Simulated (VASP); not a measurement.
# Y3PbC (Pm-3m) in VASP: further runs

Y3PbC is run at these levels: PBEsol; tasks: single point, relaxation of volume and atoms at fixed shape.

All numbers are computed with VASP 6.6.1; they aren't measurements. Logs are shortened: lines on timing, memory, paths and dates and some standing lists are left out, and cuts for length are marked.

## Step 1: The cell of the first run

Symmetry: Pm-3m, No. 221, cubic system. Conventional cell: a = 4.859 Å, b = 4.859 Å, c = 4.859 Å, α = 90.00°, β = 90.00°, γ = 90.00°. Y (site symmetry 4/mmm) has 2 C at 2.43 Å within 3.2 Å. Pb (site symmetry m-3m) has 12 Y at 3.44 Å and 8 C at 4.21 Å within 4.5 Å. Within 3.2 Å of C (site symmetry m-3m) lie 6 Y at 2.43 Å.

## Step 2: Single point, PBEsol

INCAR

```
SYSTEM = Y3PbC
PREC = Accurate
ENCUT = 600
EDIFF = 1E-6
ISMEAR = 0
SIGMA = 0.1
LREAL = .FALSE.
LASPH = .TRUE.
NELM = 120
ALGO = Normal
ISIF = 2
LWAVE = .FALSE.
LCHARG = .FALSE.
GGA = PS
NBANDS = 34
GGA_COMPAT = .FALSE.
```

KPOINTS

```
Automatic mesh
0
G
  5 5 5
  0 0 0
```

POSCAR

```
Y3PbC
1.0
    4.8593671143      0.0000000000      0.0000000000
    0.0000000000      4.8593671143      0.0000000000
    0.0000000000      0.0000000000      4.8593671143
Y Pb C
3 1 1
Direct
    0.5000000000      0.0000000000      0.5000000000
    0.0000000000      0.5000000000      0.5000000000
    0.5000000000      0.5000000000      0.0000000000
    0.0000000000      0.0000000000      0.0000000000
    0.5000000000      0.5000000000      0.5000000000
```

Potentials or basis: VASP PAW PBE potentials, release 64 (Y_sv, Pb_d, C).

Command:

```bash
> cat potpaw_PBE.64/Y_sv/POTCAR potpaw_PBE.64/Pb_d/POTCAR potpaw_PBE.64/C/POTCAR > POTCAR
> mpirun -np 1 vasp_std > vasp.out
```

OUTCAR:

```text
SYSTEM = Y3PbC
   PREC = Accurate
   ENCUT = 600
   EDIFF = 1E-6
   ISMEAR = 0
   LREAL = .FALSE.
   LASPH = .TRUE.
   NELM = 120
   ISIF = 2
   GGA = PS

 ion  position               nearest neighbor table
   1  0.500  0.000  0.500-   5 2.43   5 2.43   4 3.44   2 3.44   3 3.44   4 3.44   2 3.44   3 3.44
                             3 3.44   3 3.44   2 3.44   4 3.44   4 3.44   2 3.44
   2  0.000  0.500  0.500-   5 2.43   5 2.43   4 3.44   1 3.44   3 3.44   4 3.44   1 3.44   4 3.44
                             4 3.44   1 3.44   3 3.44   3 3.44   3 3.44   1 3.44
   3  0.500  0.500  0.000-   5 2.43   5 2.43   4 3.44   1 3.44   1 3.44   2 3.44   2 3.44   1 3.44
                             4 3.44   1 3.44   2 3.44   4 3.44   2 3.44   4 3.44
   4  0.000  0.000  0.000-   1 3.44   2 3.44   3 3.44   1 3.44   2 3.44   2 3.44   3 3.44   2 3.44
                             1 3.44   3 3.44   1 3.44   3 3.44
   5  0.500  0.500  0.500-   1 2.43   2 2.43   3 2.43   3 2.43   1 2.43   2 2.43

  LATTYP: Found a simple cubic cell.
 ALAT       =     4.8593671143

  Lattice vectors:

 A1 = (   4.8593671143,   0.0000000000,   0.0000000000)
 A2 = (   0.0000000000,   4.8593671143,   0.0000000000)
 A3 = (   0.0000000000,   0.0000000000,   4.8593671143)

Analysis of symmetry for initial positions (statically):
=====================================================================
 Subroutine PRICEL returns:
 Original cell was already a primitive cell.

 Routine SETGRP: Setting up the symmetry group for a
 simple cubic supercell.

 Subroutine GETGRP returns: Found 48 space group operations
 (whereof 48 operations were pure point group operations)
 out of a pool of 48 trial point group operations.

The static configuration has the point symmetry O_h .

Analysis of symmetry for dynamics (positions and initial velocities):
=====================================================================
 Subroutine PRICEL returns:
 Original cell was already a primitive cell.

 Routine SETGRP: Setting up the symmetry group for a
 simple cubic supercell.

 Subroutine GETGRP returns: Found 48 space group operations
 (whereof 48 operations were pure point group operations)
 out of a pool of 48 trial point group operations.

The dynamic configuration has the point symmetry O_h .

 Subroutine INISYM returns: Found 48 space group operations
 (whereof 48 operations are pure point group operations),
 and found     1 'primitive' translations

----------------------------------------------------------------------------------------

                                     Primitive cell

  volume of cell :     114.7464

  direct lattice vectors                    reciprocal lattice vectors
     4.859367114  0.000000000  0.000000000     0.205788115  0.000000000  0.000000000
     0.000000000  4.859367114  0.000000000     0.000000000  0.205788115  0.000000000
     0.000000000  0.000000000  4.859367114     0.000000000  0.000000000  0.205788115

  length of vectors
     4.859367114  4.859367114  4.859367114     0.205788115  0.205788115  0.205788115

  position of ions in fractional coordinates (direct lattice)
     0.500000000  0.000000000  0.500000000
     0.000000000  0.500000000  0.500000000
     0.500000000  0.500000000  0.000000000
     0.000000000  0.000000000  0.000000000
     0.500000000  0.500000000  0.500000000

  ion indices of the primitive-cell ions
   primitive index   ion index
                 1           1
                 2           2
                 3           3
                 4           4
                 5           5

----------------------------------------------------------------------------------------

 KPOINTS: Automatic mesh

Automatic generation of k-mesh.
 Grid dimensions read from file:
 generate k-points for:    5    5    5

 Generating k-lattice:

  Cartesian coordinates                     Fractional coordinates (reciprocal lattice)
     0.041157623  0.000000000  0.000000000     0.200000000  0.000000000  0.000000000
     0.000000000  0.041157623  0.000000000     0.000000000  0.200000000  0.000000000
     0.000000000  0.000000000  0.041157623     0.000000000  0.000000000  0.200000000

  Length of vectors
     0.041157623  0.041157623  0.041157623

  Shift w.r.t. Gamma in fractional coordinates (k-lattice)
     0.000000000  0.000000000  0.000000000

 Subroutine IBZKPT returns following result:
 ===========================================

 Found     10 irreducible k-points:

 Following reciprocal coordinates:
            Coordinates               Weight
  0.000000  0.000000  0.000000      1.000000
  0.200000  0.000000  0.000000      6.000000
  0.400000  0.000000  0.000000      6.000000
  0.200000  0.200000  0.000000     12.000000
  0.400000  0.200000  0.000000     24.000000
  0.400000  0.400000  0.000000     12.000000
  0.200000  0.200000  0.200000      8.000000
  0.400000  0.200000  0.200000     24.000000
  0.400000  0.400000  0.200000     24.000000
  0.400000  0.400000  0.400000      8.000000
   k-points           NKPTS =     10   k-points in BZ     NKDIM =     10   number of bands    NBANDS=     34
   number of dos      NEDOS =    301   number of ions     NIONS =      5
   total plane-waves  NPLWV =  64000
   dimension x,y,z NGX =    40 NGY =   40 NGZ =   40
   dimension x,y,z NGXF=    80 NGYF=   80 NGZF=   80
   ions per type =               3   1   1
   NGX,Y,Z   is equivalent  to a cutoff of  13.68, 13.68, 13.68 a.u.
   NGXF,Y,Z  is equivalent  to a cutoff of  27.37, 27.37, 27.37 a.u.
 SYSTEM =  Y3PbC
   PREC   = accura    normal or accurate (medium, high low for compatibility)
   ISTART =      0    job   : 0-new  1-cont  2-samecut
   ICHARG =      2    charge: 1-file 2-atom 10-const
   ISPIN  =      1    spin polarized calculation?
   LNONCOLLINEAR =      F non collinear calculations
   LSORBIT =      F    spin-orbit coupling
   LASPH  =      T    aspherical Exc in radial PAW
   ENCUT  =  600.0 eV  44.10 Ry    6.64 a.u.   9.71  9.71  9.71*2*pi/ulx,y,z
   NELM   =    120;   NELMIN=  2; NELMDL= -5     # of ELM steps
   EDIFF  = 0.1E-05   stopping-criterion for ELM
   LREAL  =      F    real-space projection
   EDIFFG = 0.1E-04   stopping-criterion for IOM
   NSW    =      0    number of steps for IOM
   IBRION =     -1    ionic relax: 0-MD 1-quasi-New 2-CG
   NFREE  =      0    steps in history (QN), initial steepest desc. (CG)
   ISIF   =      2    stress and relaxation
   ISYM   =      2    0-nonsym 1-usesym 2-fastsym
   POTIM  = 0.5000    time-step for ionic-motion
   TEBEG  =    0.0;   TEEND  =   0.0 temperature during run
   PSTRESS=    0.0 pullay stress
   NELECT =      51.0000    total number of electrons
   NUPDOWN=      -1.0000    fix difference up-down
   EMIN   =  10.00;   EMAX   =-10.00  energy-range for DOS
   EFERMI =   0.00;   METHOD = LEGACY
   ISMEAR =     0;   SIGMA  =   0.10  broadening in eV -4-tet -1-fermi 0-gaus
   EFERMI_NEDOS =   21; number of points for ismear=-14 and -15
   IALGO  =     38    algorithm
   IMIX   =      4    mixing-type and parameters
     AMIX     =   0.40;   BMIX     =  1.00
     AMIX_MAG =   1.60;   BMIX_MAG =  1.00
  volume/ion in A,a.u.               =      22.95       154.87
  Fermi-wavevector in a.u.,A,eV,Ry     =   1.249353  2.360935 21.237103  1.560883
  Thomas-Fermi vector in A             =   2.383398
   LORBIT       =      0    0 simple, 1 ext, 2 COOP (PROOUT), +10 PAW based schemes
   GGA     = PS    functional components
   LHFCALC =     F    Hartree Fock is set to
   AEXX    =    0.0000 exact exchange contribution
   IVDW    =     0    specifies the selected vdW correction
   LEPSILON=     F    determine dielectric tensor
   LRPA    =     F    only Hartree local field effects (RPA)
 non-spin polarized calculation
 Gauss-broadening in eV      SIGMA  =   0.10
  energy-cutoff  :      600.00
  volume of cell :      114.75
 maximum number of plane-waves:      3887
 NGX is ok and might be reduce to    40
   NGX = 19   NGY = 19   NGZ = 19

 number of electron      50.9999999 magnetization

 Free energy of the ion-electron system (eV)
  ---------------------------------------------------
  ext. energy  EPLUGINS =         0.00000000
  ---------------------------------------------------
  free energy    TOTEN  =       -37.31180663 eV

  energy without entropy =      -37.29968813  energy(sigma->0) =      -37.30574738

 E-fermi :   5.3349     XC(G=0): -10.5601

 val. band max:        5.3100263989   @ k =   0.2000   0.2000   0.2000
 cond. band min:       5.5228589113   @ k =   0.4000   0.2000   0.0000
 fundamental gap:      0.2128325124
 Fermi energy:         5.3348904028

 k-point     1 :       0.0000    0.0000    0.0000
  band No.  band energies     occupation
      1     -37.1482      2.00000
      2     -37.0291      2.00000
      3     -37.0291      2.00000
      4     -17.4923      2.00000
      5     -17.4923      2.00000
      6     -17.4923      2.00000
[... 26 lines left out ...]
     33       8.2091      0.00000
     34       8.2091      0.00000

 k-point     2 :       0.2000    0.0000    0.0000
  band No.  band energies     occupation
      1     -37.1382      2.00000
      2     -37.0391      2.00000
      3     -37.0290      2.00000
      4     -17.4610      2.00000
      5     -17.4610      2.00000
      6     -17.4503      2.00000
[... 26 lines left out ...]
     33       8.6771      0.00000
     34       8.6771      0.00000

 k-point     3 :       0.4000    0.0000    0.0000
  band No.  band energies     occupation
      1     -37.1150      2.00000
      2     -37.0623      2.00000
      3     -37.0288      2.00000
      4     -17.3942      2.00000
      5     -17.3942      2.00000
      6     -17.3429      2.00000
[... 26 lines left out ...]
     33       8.3782      0.00000
     34       9.3556      0.00000
[... 186 lines left out ...]
 k-point     9 :       0.4000    0.4000    0.2000
  band No.  band energies     occupation
      1     -37.0844      2.00000
      2     -37.0645      2.00000
      3     -37.0560      2.00000
      4     -17.5668      2.00000
      5     -17.4697      2.00000
      6     -17.3799      2.00000
[... 26 lines left out ...]
     33       8.4356      0.00000
     34       8.8541      0.00000

 k-point    10 :       0.4000    0.4000    0.4000
  band No.  band energies     occupation
      1     -37.0757      2.00000
      2     -37.0643      2.00000
      3     -37.0643      2.00000
      4     -17.6886      2.00000
      5     -17.4715      2.00000
      6     -17.4653      2.00000
[... 26 lines left out ...]
     33       8.7818      0.00000
     34       8.7818      0.00000

------------------------ aborting loop because EDIFF is reached ----------------------------------------

  FORCE on cell =-STRESS in cart. coord.  units (eV):
  Direction    XX          YY          ZZ          XY          YZ          ZX
  --------------------------------------------------------------------------------------
  -------------------------------------------------------------------------------------
  Total       -0.0469368     -0.0469368     -0.0469368     -0.0000000      0.0000000      0.0000000
  in kB       -0.6553674     -0.6553674     -0.6553674     -0.0000000      0.0000000      0.0000000
  external PRESSURE =      -0.6553674 kB  Pullay stress =       0.0000000 kB

 VOLUME and BASIS-vectors are now :
 -----------------------------------------------------------------------------
  energy-cutoff  :      600.00
  volume of cell :      114.75
      direct lattice vectors                 reciprocal lattice vectors
     4.859367114  0.000000000  0.000000000     0.205788115  0.000000000  0.000000000
     0.000000000  4.859367114  0.000000000     0.000000000  0.205788115  0.000000000
     0.000000000  0.000000000  4.859367114     0.000000000  0.000000000  0.205788115

 POSITION                                       TOTAL-FORCE (eV/Angst)
 -----------------------------------------------------------------------------------
      2.42968      0.00000      2.42968         0.000000      0.000000      0.000000
      0.00000      2.42968      2.42968         0.000000      0.000000      0.000000
      2.42968      2.42968      0.00000         0.000000      0.000000      0.000000
      0.00000      0.00000      0.00000         0.000000      0.000000      0.000000
      2.42968      2.42968      2.42968         0.000000      0.000000      0.000000
 -----------------------------------------------------------------------------------
    total drift:                               -0.000000     -0.000000     -0.000000

  FREE ENERGIE OF THE ION-ELECTRON SYSTEM (eV)
  ---------------------------------------------------
  free  energy   TOTEN  =       -37.3118066332 eV

  energy  without entropy=      -37.2996881331  energy(sigma->0) =      -37.30574738
```

Run time: 49 s. Hardware: 1 thread of Intel Xeon 8481C, shared host; peak memory 0.27 GiB.

What came out:

| Item | Value |
| --- | --- |
| Free energy | -37.3118 eV |
| Pressure | -0.1 GPa |
| Band gap on the k mesh | zero (an odd number of electrons rules out a gap without spin polarisation) |

Levels at points of the mesh, in eV from the Fermi level:
```
           k point  band 22  band 23  band 24  band 25  band 26  band 27  band 28  band 29  band 30  band 31
(0.00, 0.00, 0.00)    -1.14    -1.14    -1.14    -0.66    -0.66    -0.66     0.57     0.57     0.57     1.15
```

Caveat: the PAW data sets were made with another functional, which shifts forces and pressure a little; spin-orbit coupling is left out, which moves the levels of the heavy elements.

(Continued in part 2 of 2.)

The gap in the log of VASP goes by the Fermi energy; the results here count the filled bands.